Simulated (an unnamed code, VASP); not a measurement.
# ZnSe (Stilleite): VASP beside the unnamed code, part 2 of 2

Aim: how closely do two programs agree when they are given the same cell, functional and k mesh? The cell is taken from a series of runs on this material, whose earlier steps may have relaxed, scaled, displaced or heated it; both programs get it as it stands.

VASP 6.6.1 and the unnamed code.

So far: The structure; VASP: zone-centre phonons, PBE.

**3. The unnamed code: zone-centre phonons, PBE**

Level of this step: the unnamed code beside VASP: Kohn-Sham DFT, plane waves, PBE (unnamed code).

The unnamed code runs on its PAW soft_1 files.

The same cell, functional and mesh now go to the unnamed code, which takes its cutoff from its data sets.

Contents of input.yaml:

```yaml
crystal:
  lattice:
    - [0.0, 2.8561930111, 2.8949776385]
    - [2.8561930111, 0.0, 2.8949776385]
    - [2.8561930111, 2.8561930111, 0.0]
  atoms:
    - { symbol: Zn, position: [0.0, 0.0, 0.0] }
    - { symbol: Se, position: [0.75, 0.75, 0.75] }
kpoints:
  mp_grid: { grid: [12, 12, 12] }
hamiltonian:
  xc: pbe
  pseudopotentials: { kind: paw, paw: { folder: soft_1 } }
scf:
  occupations: { method: fixed }
output:
  eigenvalues: true
phonons:
  method: dfpt
  dielectric: true
  rigid_motions: translations
```

On the command line:

```sh
$ dft run input.yaml --threads 4 --pin off --max-ram 10240MiB --backend cpu --events-out ev --progress --plain --runs-dir out
```

Numbers of over 12 decimals in the logs are rounded to 6 here.

The log of the run:

```text
Engine: dft, aarch64-unknown-linux-gnu
Pseudopotentials: kind: paw
Pseudopotential: Zn, paw, valence charge 12, recommended cutoff 420 eV (normal), soft_1/Zn.paw
Pseudopotential: Se, paw, valence charge 16, recommended cutoff 420 eV (normal), soft_1/Se.paw
Functional definition: PBE
  parameter kappa = 0.804
  parameter beta = 0.066725
  exchange = pbe_x(kappa = kappa, mu = beta*pi^2/3)
  correlation = pbe_c(beta = beta)
Crystal: 2 atoms, lattice volume = 47.234 Å³
Basis set: ecut = 420 eV, 941 PW (Γ), exchange–correlation on 60×60×60 points (8 copies of the dense FFT grid, shifted against one another)
Bands: 18, of which v1, the nominal top of the filled ones, is band 14 counted from 1 (13 counted from 0)
Symmetry: 8 space group operations
k-points: 868 of 1728 (irreducible under 1 space group operation, time reversal used)
Non-local potential: Zn, projectors of the file, l = 0: 2, l = 1: 2, l = 2: 3, l = 3: 1
Non-local potential: Se, projectors of the file, l = 0: 2, l = 1: 2, l = 2: 3, l = 3: 1
PAW form: soft (Blöchl's): semilocal exchange-correlation on the pseudo side does not see the compensation charge
PAW one-centre angular grid: Zn, 590 points (default); XC on 64 Gauss nodes
PAW one-centre angular grid: Se, 590 points (default); XC on 64 Gauss nodes
Initial density: superposition of atomic densities (chi_scale 0.1, normalization cell, long waves kept (reshape's long-wave potential 0.00 eV rms))
Initial wavefunctions: pseudopotential atomic-orbital guess
Functional: x = pbe(κ = 0.804, μ = 0.219515), c = pbe(β = 0.066725)
SCF iter   1: F=—  HF=-8789.892933 eV  |F-HF|=—  |Δ(HF+E_count)|=         —  Δρ=6.11e-2  dr2=1.09e0  ethr=3.10e-3  ⟨swp⟩=4.3  Hψ=75213  notcnv=0  defer=1413
preconditioner: auto → none  [insulator: Δε(μ)=0.963 eV  Ē_g=12.618 eV  n_scr=14 (ndim 8)  ℏωp=22.9 eV  f_vac=0.072  ε∞_Penn≈4.3]
SCF iter   2: F=—  HF=-8789.642435 eV  |F-HF|=—  |Δ(HF+E_count)|=   2.50e-1  Δρ=2.51e-2  dr2=2.04e-1  ethr=3.10e-3  ⟨swp⟩=3.0  Hψ=34486  notcnv=0  defer=1671
SCF iter   3: F=—  HF=-8789.553150 eV  |F-HF|=—  |Δ(HF+E_count)|=   8.93e-2  Δρ=1.21e-2  dr2=3.65e-2  ethr=7.29e-4  ⟨swp⟩=2.0  Hψ=31335  notcnv=0  defer=1660
SCF iter   4: F=—  HF=-8789.547614 eV  |F-HF|=—  |Δ(HF+E_count)|=   5.54e-3  Δρ=2.79e-3  dr2=2.15e-3  ethr=1.30e-4  ⟨swp⟩=2.0  Hψ=31310  notcnv=0  defer=1674
SCF iter   5: F=—  HF=-8789.547874 eV  |F-HF|=—  |Δ(HF+E_count)|=   2.60e-4  Δρ=1.02e-3  dr2=3.23e-4  ethr=7.67e-6  ⟨swp⟩=2.0  Hψ=25179  notcnv=0  defer=1734
SCF iter   6: F=—  HF=-8789.547964 eV  |F-HF|=—  |Δ(HF+E_count)|=   9.02e-5  Δρ=7.38e-5  dr2=2.01e-6  ethr=1.15e-6  ⟨swp⟩=2.0  Hψ=29443  notcnv=0  defer=1735
SCF iter   7: F=—  HF=-8789.547964 eV  |F-HF|=—  |Δ(HF+E_count)|=   3.63e-7  Δρ=3.50e-5  dr2=4.92e-7  ethr=7.17e-9  ⟨swp⟩=2.0  Hψ=27776  notcnv=0  defer=20
SCF iter   8: F=—  HF=-8789.547963 eV  |F-HF|=—  |Δ(HF+E_count)|=   1.16e-7  Δρ=1.13e-5  dr2=3.22e-8  ethr=1.76e-9  ⟨swp⟩=2.0  Hψ=22610  notcnv=0  defer=30
SCF iter   9: F=—  HF=-8789.547963 eV  |F-HF|=—  |Δ(HF+E_count)|=   4.40e-9  Δρ=1.07e-6  dr2=3.05e-10  ethr=1.15e-10  ⟨swp⟩=2.0  Hψ=22106  notcnv=0  defer=28
SCF iter  10: F=-8789.547963 eV  HF=-8789.547963 eV  |F-HF|=0.00e0  |Δ(HF+E_count)|=  2.91e-11  Δρ=6.07e-8  dr2=1.56e-12  ethr=1.00e-12  ⟨swp⟩=8.5  Hψ=99157  notcnv=0
SCF 1 converged in 10 iterations: F = -8789.547963 eV  dr2 = 1.56e-12
  greatest PAW one-centre occupation: 1.000 electrons in one spin orbital (limit 2), on the Se atom at site 1 (counted from 0), in its partial waves of l = 2
NSCF: frozen V_eff on 3 k-points
DFPT response loops at Γ: preconditioner auto → none (the input reference at scf.mixing.eps_inf says where Resta's filter doesn't serve); β = 0.50; Broyden in place of MSR1
── the response to a field inside a basis, on 14×14×14 k-points: an SCF that follows is theirs, and a resumed run solves both again ──
Bands: 15, of which v1, the nominal top of the filled ones, is band 14 counted from 1 (13 counted from 0)
k-points: 735
Initial density: handed on by an earlier stage of this run
Initial wavefunctions: pseudopotential atomic-orbital guess (no wavefunctions were taken with the density)
Eigensolver: Dense (735 Hₖ)
SCF iter   1: F=—  HF=-8789.547303 eV  |F-HF|=—  |Δ(HF+E_count)|=         —  Δρ=2.47e-4  dr2=1.02e-5  ethr=1.00e-1
preconditioner: auto → none  [insulator: Δε(μ)=1.201 eV  Ē_g=9.314 eV  n_scr=14 (ndim 8)  ℏωp=22.9 eV  f_vac=0.130  ε∞_Penn≈7.1]
SCF iter   2: F=—  HF=-8789.547301 eV  |F-HF|=—  |Δ(HF+E_count)|=   1.69e-6  Δρ=2.81e-4  dr2=1.60e-5  ethr=3.65e-8
SCF iter   3: F=—  HF=-8789.547310 eV  |F-HF|=—  |Δ(HF+E_count)|=   8.56e-6  Δρ=2.51e-4  dr2=1.74e-5  ethr=3.65e-8
SCF iter   4: F=-8789.547301 eV  HF=-8789.547301 eV  |F-HF|=2.12e-8  |Δ(HF+E_count)|=   8.66e-6  Δρ=1.39e-5  dr2=4.69e-8  ethr=3.65e-8
SCF 1 converged in 4 iterations: F = -8789.547301 eV  dr2 = 4.69e-8
DFPT response loops at Γ: mixed as the last ones told, above
WARN: field response: ε∞ stands inside a basis, on 14×14×14 points; the force constants stand on the 12×12×12 k-mesh, whose period is 11.93 times the interband length at k = (0.0000, 0.0000, 0.0000), direct gap 1.122 eV, under 14: take them and everything formed from them as unconverged, and compare with a denser kpoints.mp_grid
SCF converged after 10 iterations
Free energy (F): -8789.547963 eV
Harris-Foulkes:  -8789.547963 eV  (|F-HF|=0.00e0)
Internal energy: -8789.547963 eV  (E = F + TS)
E sigma→0 (E₀):  -8789.547963 eV
Fermi energy:    6.067589 eV
--- Per-component energies (eV) ---
  E_band       = -399.092787
  E_kinetic    = 257.289855
  E_local      = -4895.392022  (includes V_loc(G=0)·N_el)
  E_nonlocal   = 466.286250
  E_hartree    = 2261.232972
  E_xc         = -163.075505
  E_vxc        = -140.778302  (∫ρ·V_xc dr)
  E_paw        = -4028.316808  (= ΣΔE_a)
  E_vpaw       = -608.963938  (= ΣTr[D̂ρ^β])
  E_aug_tail   = -0.000617  (compensation charges beyond the density's cutoff)
  E_ewald      = -2687.572089
  E_smearing   = -0.000000  (= −TS)
  E_closure    = -0.000000  (closes the sum)
  Σ components = -8789.547963   (vs F -8789.547963, Δ=0.00e0)
--- Band table (eV; the first three rows and the last of 868) ---
  k-point 0: bands = [... 10 lower, -0.0245, 6.0182, 6.0676, 6.0676, 7.1893, 11.8686, 11.8686, 11.8749]
  k-point 1: bands = [... 10 lower, -0.0252, 5.3107, 5.9672, 6.0032, 7.8068, 11.7901, 11.9856, 11.9890]
  k-point 2: bands = [... 10 lower, -0.0264, 4.1915, 5.7927, 5.8380, 8.4697, 11.8789, 12.2525, 12.2603]
  k-point 867: bands = [... 10 lower, 0.1202, 1.0584, 5.1981, 5.2738, 8.5265, 12.3981, 12.4974, 14.5104]
--- Phonons (Γ-DFPT): 4 representative perturbations + reference, on 868 of 1728 k-points (Σ response iterations 12) ---
  k mesh reduced under 1 symmetry operation, with k and −k counted as one. Each operation leaves every solved perturbation unchanged. A smaller set is not considered because the run solves the response to a homogeneous field
  ASR residual: 3.218e-5 → 0.000e0 eV/Å²; symmetrization residual: 4.730e-6 eV/Å²
  ASR residual per site (eV/Å²): 5.49e-6 3.22e-5
  Γ frequencies (cm⁻¹): 0.00 0.00 0.00 193.39 193.39 194.04
  ε∞ (high-frequency dielectric tensor):
        7.359768     0.000000     0.000000
        0.000000     7.359768     0.000000
        0.000000     0.000000     7.404490
  ε⁰ (static dielectric tensor: ions relaxed, cell fixed):
       10.763421     0.000000     0.000000
        0.000000    10.763421    -0.000000
        0.000000    -0.000000    10.929057
  ε⁰ − ε∞ (ionic part):
        3.403652     0.000000     0.000000
        0.000000     3.403652    -0.000000
        0.000000    -0.000000     3.524567
  softest optical mode at Γ: 193.39 cm⁻¹; the repairs (sum rule, projections) moved no ω² at Γ by more than (0.48 cm⁻¹)²
  Born effective charges Z* (e; rows j = field, columns β = displacement):
    site 0:
         2.09057    0.00000    0.00000
         0.00000    2.09057   -0.00000
         0.00000   -0.00000    2.13451
    site 1:
        -2.09057    0.00000    0.00000
         0.00000   -2.09057    0.00000
         0.00000    0.00000   -2.13451
  Z* charge neutrality: 5.537e-4 e pre-enforcement
  solved inside a basis spanned on kpoints, on 14×14×14 k-points transformed towards the longest dipole: ε∞ is read to err by 2.0e-2, Z* by 1.7e-2 e (field_mesh: kpoints solves on kpoints); Z* is corrected for what the basis lacks
  optical modes at Γ without the LO–TO term, one row a degenerate level:
      ω (cm⁻¹)  modes    IR ((D/Å)²/amu)
        193.39      2             5.6381
        194.04      1             2.9388
  optical modes at Γ + LO–TO along q̂ = [1.0000, 0.0000, 0.0000]:
      ω (cm⁻¹)  modes    IR ((D/Å)²/amu)
        193.39      1             2.8190
        194.04      1             2.9388
        233.87      1             2.8190
  optical modes at Γ + LO–TO along q̂ = [0.0000, 1.0000, 0.0000]:
      ω (cm⁻¹)  modes    IR ((D/Å)²/amu)
        193.39      1             2.8190
        194.04      1             2.9388
        233.87      1             2.8190
  optical modes at Γ + LO–TO along q̂ = [0.0000, 0.0000, 1.0000]:
      ω (cm⁻¹)  modes    IR ((D/Å)²/amu)
        193.39      2             5.6381
        235.74      1             2.9388
```

Wall time 3 min (4 threads of Arm Neoverse V2, shared host); peak memory 3.4 GiB.

**4. Differences**

Known differences besides the potentials themselves: fixed occupations in the unnamed code, narrow Gaussian smearing in VASP; VASP's response is taken on the typed mesh, the unnamed code refines its own for the field response alone; the data sets hold 28 valence electrons in the unnamed code (on its PAW soft_1 files) and 18 in VASP; the cutoff is 420 eV in the unnamed code and 500 eV in VASP. Total energies have different zeros and are not compared.

The two programs side by side:

```tsv
quantity	unnamed code	VASP	difference
ε∞ xx	7.36	7.46	-1.35 %
ε∞ yy	7.36	7.46	-1.35 %
ε∞ zz	7.40	7.49	-1.12 %
Born charge of Zn1 (mean of the diagonal) (e)	2.11	2.12	-0.01
Born charge of Se2 (mean of the diagonal) (e)	-2.11	-2.12	+0.01
optical mode 1 to 2 (cm⁻¹)	193.4	195.8	-1.23 %
optical mode 3 (cm⁻¹)	194.0	196.2	-1.11 %
```

Modes are paired by rising frequency, not by their patterns, so a pair may set unlike modes beside each other; they are those without the splitting of longitudinal modes.

**5. Summary of results**

| Property | Result |
| --- | --- |
| r.m.s. difference of the optical zone-centre modes, each program's sorted by frequency (zone-centre phonons, PBE) | 2.3 cm⁻¹ |
| difference in ε∞ xx (zone-centre phonons, PBE) | -1.4 % |

The r.m.s. difference of the optical zone-centre modes, each program's sorted by frequency is 2.3 cm⁻¹ (zone-centre phonons, PBE). The data sets hold unlike numbers of valence electrons (28 in the unnamed code and 18 in VASP), so part of the differences may come from the potentials. Among the rows given in per cent, the largest difference of the zone-centre phonons, PBE pair is in ε∞ xx, -1.4 %. Such differences can come from data sets, numerical settings and the points named under the comparisons, not from the functional's error against experiment.

[Lines on the potential files, build, host, timing and source positions are cut from VASP's logs without a mark.]

[Logs are printed without paths, hosts, clocks, repeated set-up lines and the standing remarks that a program may print on its own settings, such as how far it seeks lower states.]

[Hosts, paths, dates, database ids (printed as entryN), source tags and the programs' standing remarks are cut or masked in the printed files.]

[VASP runs that did not converge can be left out without a line of their own.]
